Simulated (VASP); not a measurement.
# Ca3BiP (Pm-3m) in VASP: further runs, part 2 of 3

VASP 6.6.1.

### Step 3. Single point, PBEsol

This run uses another cell than the first one, of 30.10 Å³/atom.

INCAR reads:

```
SYSTEM = Ca3BiP
PREC = Accurate ; ENCUT = 520
EDIFF = 1E-6 ; ISMEAR = -1
SIGMA = 0.15 ; LREAL = .FALSE.
LASPH = .TRUE. ; NELM = 80
ALGO = Normal ; ISIF = 2
LWAVE = .FALSE. ; LCHARG = .FALSE.
GGA = PS ; NBANDS = 33
```

KPOINTS reads:

```
regular mesh
0
G
  4 4 4
  0 0 0
```

POSCAR reads:

```
Ca3BiP
1.0
    5.3193946253      0.0000000000      0.0000000000
    0.0000000000      5.3193946253      0.0000000000
    0.0000000000      0.0000000000      5.3193946253
Ca Bi P
3 1 1
Direct
    0.0000000000      0.5000000000      0.5000000000
    0.5000000000      0.0000000000      0.5000000000
    0.5000000000      0.5000000000      0.0000000000
    0.0000000000      0.0000000000      0.0000000000
    0.5000000000      0.5000000000      0.5000000000
```

Potentials or basis: VASP PAW PBE potentials, release 64 (Ca_sv, Bi_d, P).

Started as:

```
$ cat potpaw_PBE.64/Ca_sv/POTCAR potpaw_PBE.64/Bi_d/POTCAR potpaw_PBE.64/P/POTCAR > POTCAR
$ mpirun -np 1 vasp_std > vasp.out
```

OUTCAR:

```text
SYSTEM = Ca3BiP
   PREC = Accurate
   ENCUT = 520
   EDIFF = 1E-6
   ISMEAR = -1
   LREAL = .FALSE.
   LASPH = .TRUE.
   NELM = 80
   ISIF = 2
   GGA = PS

 ion  position               nearest neighbor table
   1  0.000  0.500  0.500-   5 2.66   5 2.66
   2  0.500  0.000  0.500-   5 2.66   5 2.66
   3  0.500  0.500  0.000-   5 2.66   5 2.66
   4  0.000  0.000  0.000-
   5  0.500  0.500  0.500-   1 2.66   2 2.66   3 2.66   3 2.66   2 2.66   1 2.66

  LATTYP: Found a simple cubic cell.
 ALAT       =     5.3193946253

  Lattice vectors:

 A1 = (   5.3193946253,   0.0000000000,   0.0000000000)
 A2 = (   0.0000000000,   5.3193946253,   0.0000000000)
 A3 = (   0.0000000000,   0.0000000000,   5.3193946253)

Analysis of symmetry for initial positions (statically):
=====================================================================
 Subroutine PRICEL returns:
 Original cell was already a primitive cell.

 Routine SETGRP: Setting up the symmetry group for a
 simple cubic supercell.

 Subroutine GETGRP returns: Found 48 space group operations
 (whereof 48 operations were pure point group operations)
 out of a pool of 48 trial point group operations.

The static configuration has the point symmetry O_h .

Analysis of symmetry for dynamics (positions and initial velocities):
=====================================================================
 Subroutine PRICEL returns:
 Original cell was already a primitive cell.

 Routine SETGRP: Setting up the symmetry group for a
 simple cubic supercell.

 Subroutine GETGRP returns: Found 48 space group operations
 (whereof 48 operations were pure point group operations)
 out of a pool of 48 trial point group operations.

The dynamic configuration has the point symmetry O_h .

 Subroutine INISYM returns: Found 48 space group operations
 (whereof 48 operations are pure point group operations),
 and found     1 'primitive' translations

----------------------------------------------------------------------------------------

                                     Primitive cell

  volume of cell :     150.5174

  direct lattice vectors                    reciprocal lattice vectors
     5.319394625  0.000000000  0.000000000     0.187991317  0.000000000  0.000000000
     0.000000000  5.319394625  0.000000000     0.000000000  0.187991317  0.000000000
     0.000000000  0.000000000  5.319394625     0.000000000  0.000000000  0.187991317

  length of vectors
     5.319394625  5.319394625  5.319394625     0.187991317  0.187991317  0.187991317

  position of ions in fractional coordinates (direct lattice)
     0.000000000  0.500000000  0.500000000
     0.500000000  0.000000000  0.500000000
     0.500000000  0.500000000  0.000000000
     0.000000000  0.000000000  0.000000000
     0.500000000  0.500000000  0.500000000

  ion indices of the primitive-cell ions
   primitive index   ion index
                 1           1
                 2           2
                 3           3
                 4           4
                 5           5

----------------------------------------------------------------------------------------

 KPOINTS: regular mesh

Automatic generation of k-mesh.
 Grid dimensions read from file:
 generate k-points for:    4    4    4

 Generating k-lattice:

  Cartesian coordinates                     Fractional coordinates (reciprocal lattice)
     0.046997829  0.000000000  0.000000000     0.250000000  0.000000000  0.000000000
     0.000000000  0.046997829  0.000000000     0.000000000  0.250000000  0.000000000
     0.000000000  0.000000000  0.046997829     0.000000000  0.000000000  0.250000000

  Length of vectors
     0.046997829  0.046997829  0.046997829

  Shift w.r.t. Gamma in fractional coordinates (k-lattice)
     0.000000000  0.000000000  0.000000000

 Subroutine IBZKPT returns following result:
 ===========================================

 Found     10 irreducible k-points:

 Following reciprocal coordinates:
            Coordinates               Weight
  0.000000  0.000000  0.000000      1.000000
  0.250000  0.000000  0.000000      6.000000
  0.500000  0.000000  0.000000      3.000000
  0.250000  0.250000  0.000000     12.000000
  0.500000  0.250000  0.000000     12.000000
  0.500000  0.500000  0.000000      3.000000
  0.250000  0.250000  0.250000      8.000000
  0.500000  0.250000  0.250000     12.000000
  0.500000  0.500000  0.250000      6.000000
  0.500000  0.500000  0.500000      1.000000
   k-points           NKPTS =     10   k-points in BZ     NKDIM =     10   number of bands    NBANDS=     33
   number of dos      NEDOS =    301   number of ions     NIONS =      5
   total plane-waves  NPLWV =  64000
   dimension x,y,z NGX =    40 NGY =   40 NGZ =   40
   dimension x,y,z NGXF=    80 NGYF=   80 NGZF=   80
   ions per type =               3   1   1
   NGX,Y,Z   is equivalent  to a cutoff of  12.50, 12.50, 12.50 a.u.
   NGXF,Y,Z  is equivalent  to a cutoff of  25.00, 25.00, 25.00 a.u.
 SYSTEM =  Ca3BiP
   PREC   = accura    normal or accurate (medium, high low for compatibility)
   ISTART =      0    job   : 0-new  1-cont  2-samecut
   ICHARG =      2    charge: 1-file 2-atom 10-const
   ISPIN  =      1    spin polarized calculation?
   LNONCOLLINEAR =      F non collinear calculations
   LSORBIT =      F    spin-orbit coupling
   LASPH  =      T    aspherical Exc in radial PAW
   ENCUT  =  520.0 eV  38.22 Ry    6.18 a.u.   9.89  9.89  9.89*2*pi/ulx,y,z
   NELM   =     80;   NELMIN=  2; NELMDL= -5     # of ELM steps
   EDIFF  = 0.1E-05   stopping-criterion for ELM
   LREAL  =      F    real-space projection
   EDIFFG = 0.1E-04   stopping-criterion for IOM
   NSW    =      0    number of steps for IOM
   IBRION =     -1    ionic relax: 0-MD 1-quasi-New 2-CG
   NFREE  =      0    steps in history (QN), initial steepest desc. (CG)
   ISIF   =      2    stress and relaxation
   ISYM   =      2    0-nonsym 1-usesym 2-fastsym
   POTIM  = 0.5000    time-step for ionic-motion
   TEBEG  =    0.0;   TEEND  =   0.0 temperature during run
   PSTRESS=    0.0 pullay stress
   NELECT =      50.0000    total number of electrons
   NUPDOWN=      -1.0000    fix difference up-down
   EMIN   =  10.00;   EMAX   =-10.00  energy-range for DOS
   EFERMI =   0.00;   METHOD = LEGACY
   ISMEAR =    -1;   SIGMA  =   0.15  broadening in eV -4-tet -1-fermi 0-gaus
   EFERMI_NEDOS =   21; number of points for ismear=-14 and -15
   IALGO  =     38    algorithm
   IMIX   =      4    mixing-type and parameters
     AMIX     =   0.40;   BMIX     =  1.00
     AMIX_MAG =   1.60;   BMIX_MAG =  1.00
  volume/ion in A,a.u.               =      30.10       203.15
  Fermi-wavevector in a.u.,A,eV,Ry     =   1.133799  2.142569 17.490282  1.285499
  Thomas-Fermi vector in A             =   2.270502
   LORBIT       =      0    0 simple, 1 ext, 2 COOP (PROOUT), +10 PAW based schemes
   GGA     = PS    functional components
   LHFCALC =     F    Hartree Fock is set to
   AEXX    =    0.0000 exact exchange contribution
   IVDW    =     0    specifies the selected vdW correction
   LEPSILON=     F    determine dielectric tensor
   LRPA    =     F    only Hartree local field effects (RPA)
 non-spin polarized calculation
  energy-cutoff  :      520.00
  volume of cell :      150.52
 maximum number of plane-waves:      4076
 NGX is ok and might be reduce to    40
   NGX = 19   NGY = 19   NGZ = 19

 number of electron      49.9999995 magnetization

 Free energy of the ion-electron system (eV)
  ---------------------------------------------------
  ext. energy  EPLUGINS =         0.00000000
  ---------------------------------------------------
  free energy    TOTEN  =       -21.37980287 eV

  energy without entropy =      -21.35600215  energy(sigma->0) =      -21.36790251

 E-fermi :   4.0188     XC(G=0):  -8.9897

 val. band max:        3.8735122451   @ k =   0.0000   0.0000   0.0000
 cond. band min:       4.0340194327   @ k =   0.0000   0.0000   0.0000
 fundamental gap:      0.1605071876
 Fermi energy:         4.0187635708

 k-point     1 :       0.0000    0.0000    0.0000
  band No.  band energies     occupation
      1     -37.0728      2.00000
      2     -37.0455      2.00000
      3     -37.0455      2.00000
      4     -18.2763      2.00000
      5     -18.2763      2.00000
      6     -18.2763      2.00000
[... 349 lines left out ...]
     32       6.6771      0.00000
     33       7.8305      0.00000

------------------------ aborting loop because EDIFF is reached ----------------------------------------

  FORCE on cell =-STRESS in cart. coord.  units (eV):
  Direction    XX          YY          ZZ          XY          YZ          ZX
  --------------------------------------------------------------------------------------
  -------------------------------------------------------------------------------------
  Total        0.8406448      0.8406448      0.8406448     -0.0000000     -0.0000000      0.0000000
  in kB        8.9482162      8.9482162      8.9482162     -0.0000000     -0.0000000      0.0000000
  external PRESSURE =       8.9482162 kB  Pullay stress =       0.0000000 kB

 VOLUME and BASIS-vectors are now :
 -----------------------------------------------------------------------------
  energy-cutoff  :      520.00
  volume of cell :      150.52
      direct lattice vectors                 reciprocal lattice vectors
     5.319394625  0.000000000  0.000000000     0.187991317  0.000000000  0.000000000
     0.000000000  5.319394625  0.000000000     0.000000000  0.187991317  0.000000000
     0.000000000  0.000000000  5.319394625     0.000000000  0.000000000  0.187991317

 POSITION                                       TOTAL-FORCE (eV/Angst)
 -----------------------------------------------------------------------------------
      0.00000      2.65970      2.65970         0.000000      0.000000      0.000000
      2.65970      0.00000      2.65970         0.000000      0.000000      0.000000
      2.65970      2.65970      0.00000         0.000000      0.000000      0.000000
      0.00000      0.00000      0.00000         0.000000      0.000000      0.000000
      2.65970      2.65970      2.65970         0.000000      0.000000      0.000000
 -----------------------------------------------------------------------------------
    total drift:                               -0.000000     -0.000000     -0.000000

  FREE ENERGIE OF THE ION-ELECTRON SYSTEM (eV)
  ---------------------------------------------------
  free  energy   TOTEN  =       -21.3798028715 eV

  energy  without entropy=      -21.3560021514  energy(sigma->0) =      -21.36790251
```

stdout:

```text
POSCAR found type information on POSCAR CaBiP
 POSCAR found :  3 types and       5 ions
 scaLAPACK will be used
 -----------------------------------------------------------------------------
|                                                                             |
|                                                                             |
|     You enforced a specific xc type in the INCAR file but a different       |
|     I HOPE YOU KNOW WHAT YOU ARE DOING!                                     |
|                                                                             |
 -----------------------------------------------------------------------------

 LDA part: xc-table for (Slater+PW92), standard interpolation
 POSCAR, INCAR and KPOINTS ok, starting setup
 FFT: planning ... GRIDC
 FFT: planning ... GRID_SOFT
 FFT: planning ... GRID
 WAVECAR not read
 entering main loop
```

Wall time 34 s (1 thread of Intel Xeon Platinum 8488C (Sapphire Rapids), shared host); peak memory 0.26 GiB.

What came out:

```
Free energy            : -21.3798 eV
Pressure               : 0.9 GPa
Band gap on the k mesh : 0.16 eV
```

Caveat: the PAW data sets were made with another functional, which shifts forces and pressure a little; spin-orbit coupling is left out, which moves the levels of the heavy elements.

### Step 4. Single point, PBEsol

This run uses another cell than the first one, of 30.95 Å³/atom.

INCAR reads:

```
PREC = Accurate
ENCUT = 520
EDIFF = 1E-6
ISMEAR = -1
SIGMA = 0.15
LREAL = False
LASPH = True
NELM = 80
ALGO = Normal
ISIF = 2
LWAVE = False
LCHARG = False
GGA = PS
NBANDS = 33
```

KPOINTS reads:

```
Automatic mesh
0
Gamma
  4 4 4
```

POSCAR: that of step 3 with these lines changed.

```diff
@@ -2,5 +2,5 @@
 1.0
-    5.3193946253      0.0000000000      0.0000000000
-    0.0000000000      5.3193946253      0.0000000000
-    0.0000000000      0.0000000000      5.3193946253
+    5.3688802077      0.0000000000      0.0000000000
+    0.0000000000      5.3688802077      0.0000000000
+    0.0000000000      0.0000000000      5.3688802077
 Ca Bi P
```

Started as:

```
$ cat potpaw_PBE.64/Ca_sv/POTCAR potpaw_PBE.64/Bi_d/POTCAR potpaw_PBE.64/P/POTCAR > POTCAR
$ mpirun -np 1 vasp_std > vasp.out
```

Wall time 34 s (1 thread of Intel Xeon Platinum 8488C (Sapphire Rapids), shared host); peak memory 0.25 GiB.

Results (log left out):

| Item | Value |
| --- | --- |
| Free energy | -21.3895 eV |
| Pressure | -0.2 GPa |
| Band gap on the k mesh | 0.10 eV |

Levels at points of the mesh, in eV from the valence-band top:
```tsv
k point	band 21	band 22	band 23	band 24	band 25	band 26	band 27	band 28	band 29	band 30
(0.00, 0.00, 0.00)	-1.94	-1.94	0.00	0.00	0.00	0.10	0.51	0.51	0.90	0.90
(0.50, 0.00, 0.00)	-2.53	-1.82	-1.82	-1.05	-1.05	1.18	1.33	1.39	2.51	2.63
(0.50, 0.50, 0.00)	-3.54	-2.00	-1.38	-1.38	-0.99	1.64	1.64	1.70	1.72	2.58
(0.50, 0.50, 0.50)	-3.30	-3.30	-1.79	-1.79	-1.79	1.87	1.87	1.87	2.44	2.79
```

Caveat: the smearing spreads over this small gap; the PAW data sets were made with another functional, which shifts forces and pressure a little; spin-orbit coupling is left out, which moves the levels of the heavy elements.

[end of part 2 of 3]

The gap in the log of VASP goes by the Fermi energy; the results here count the filled bands.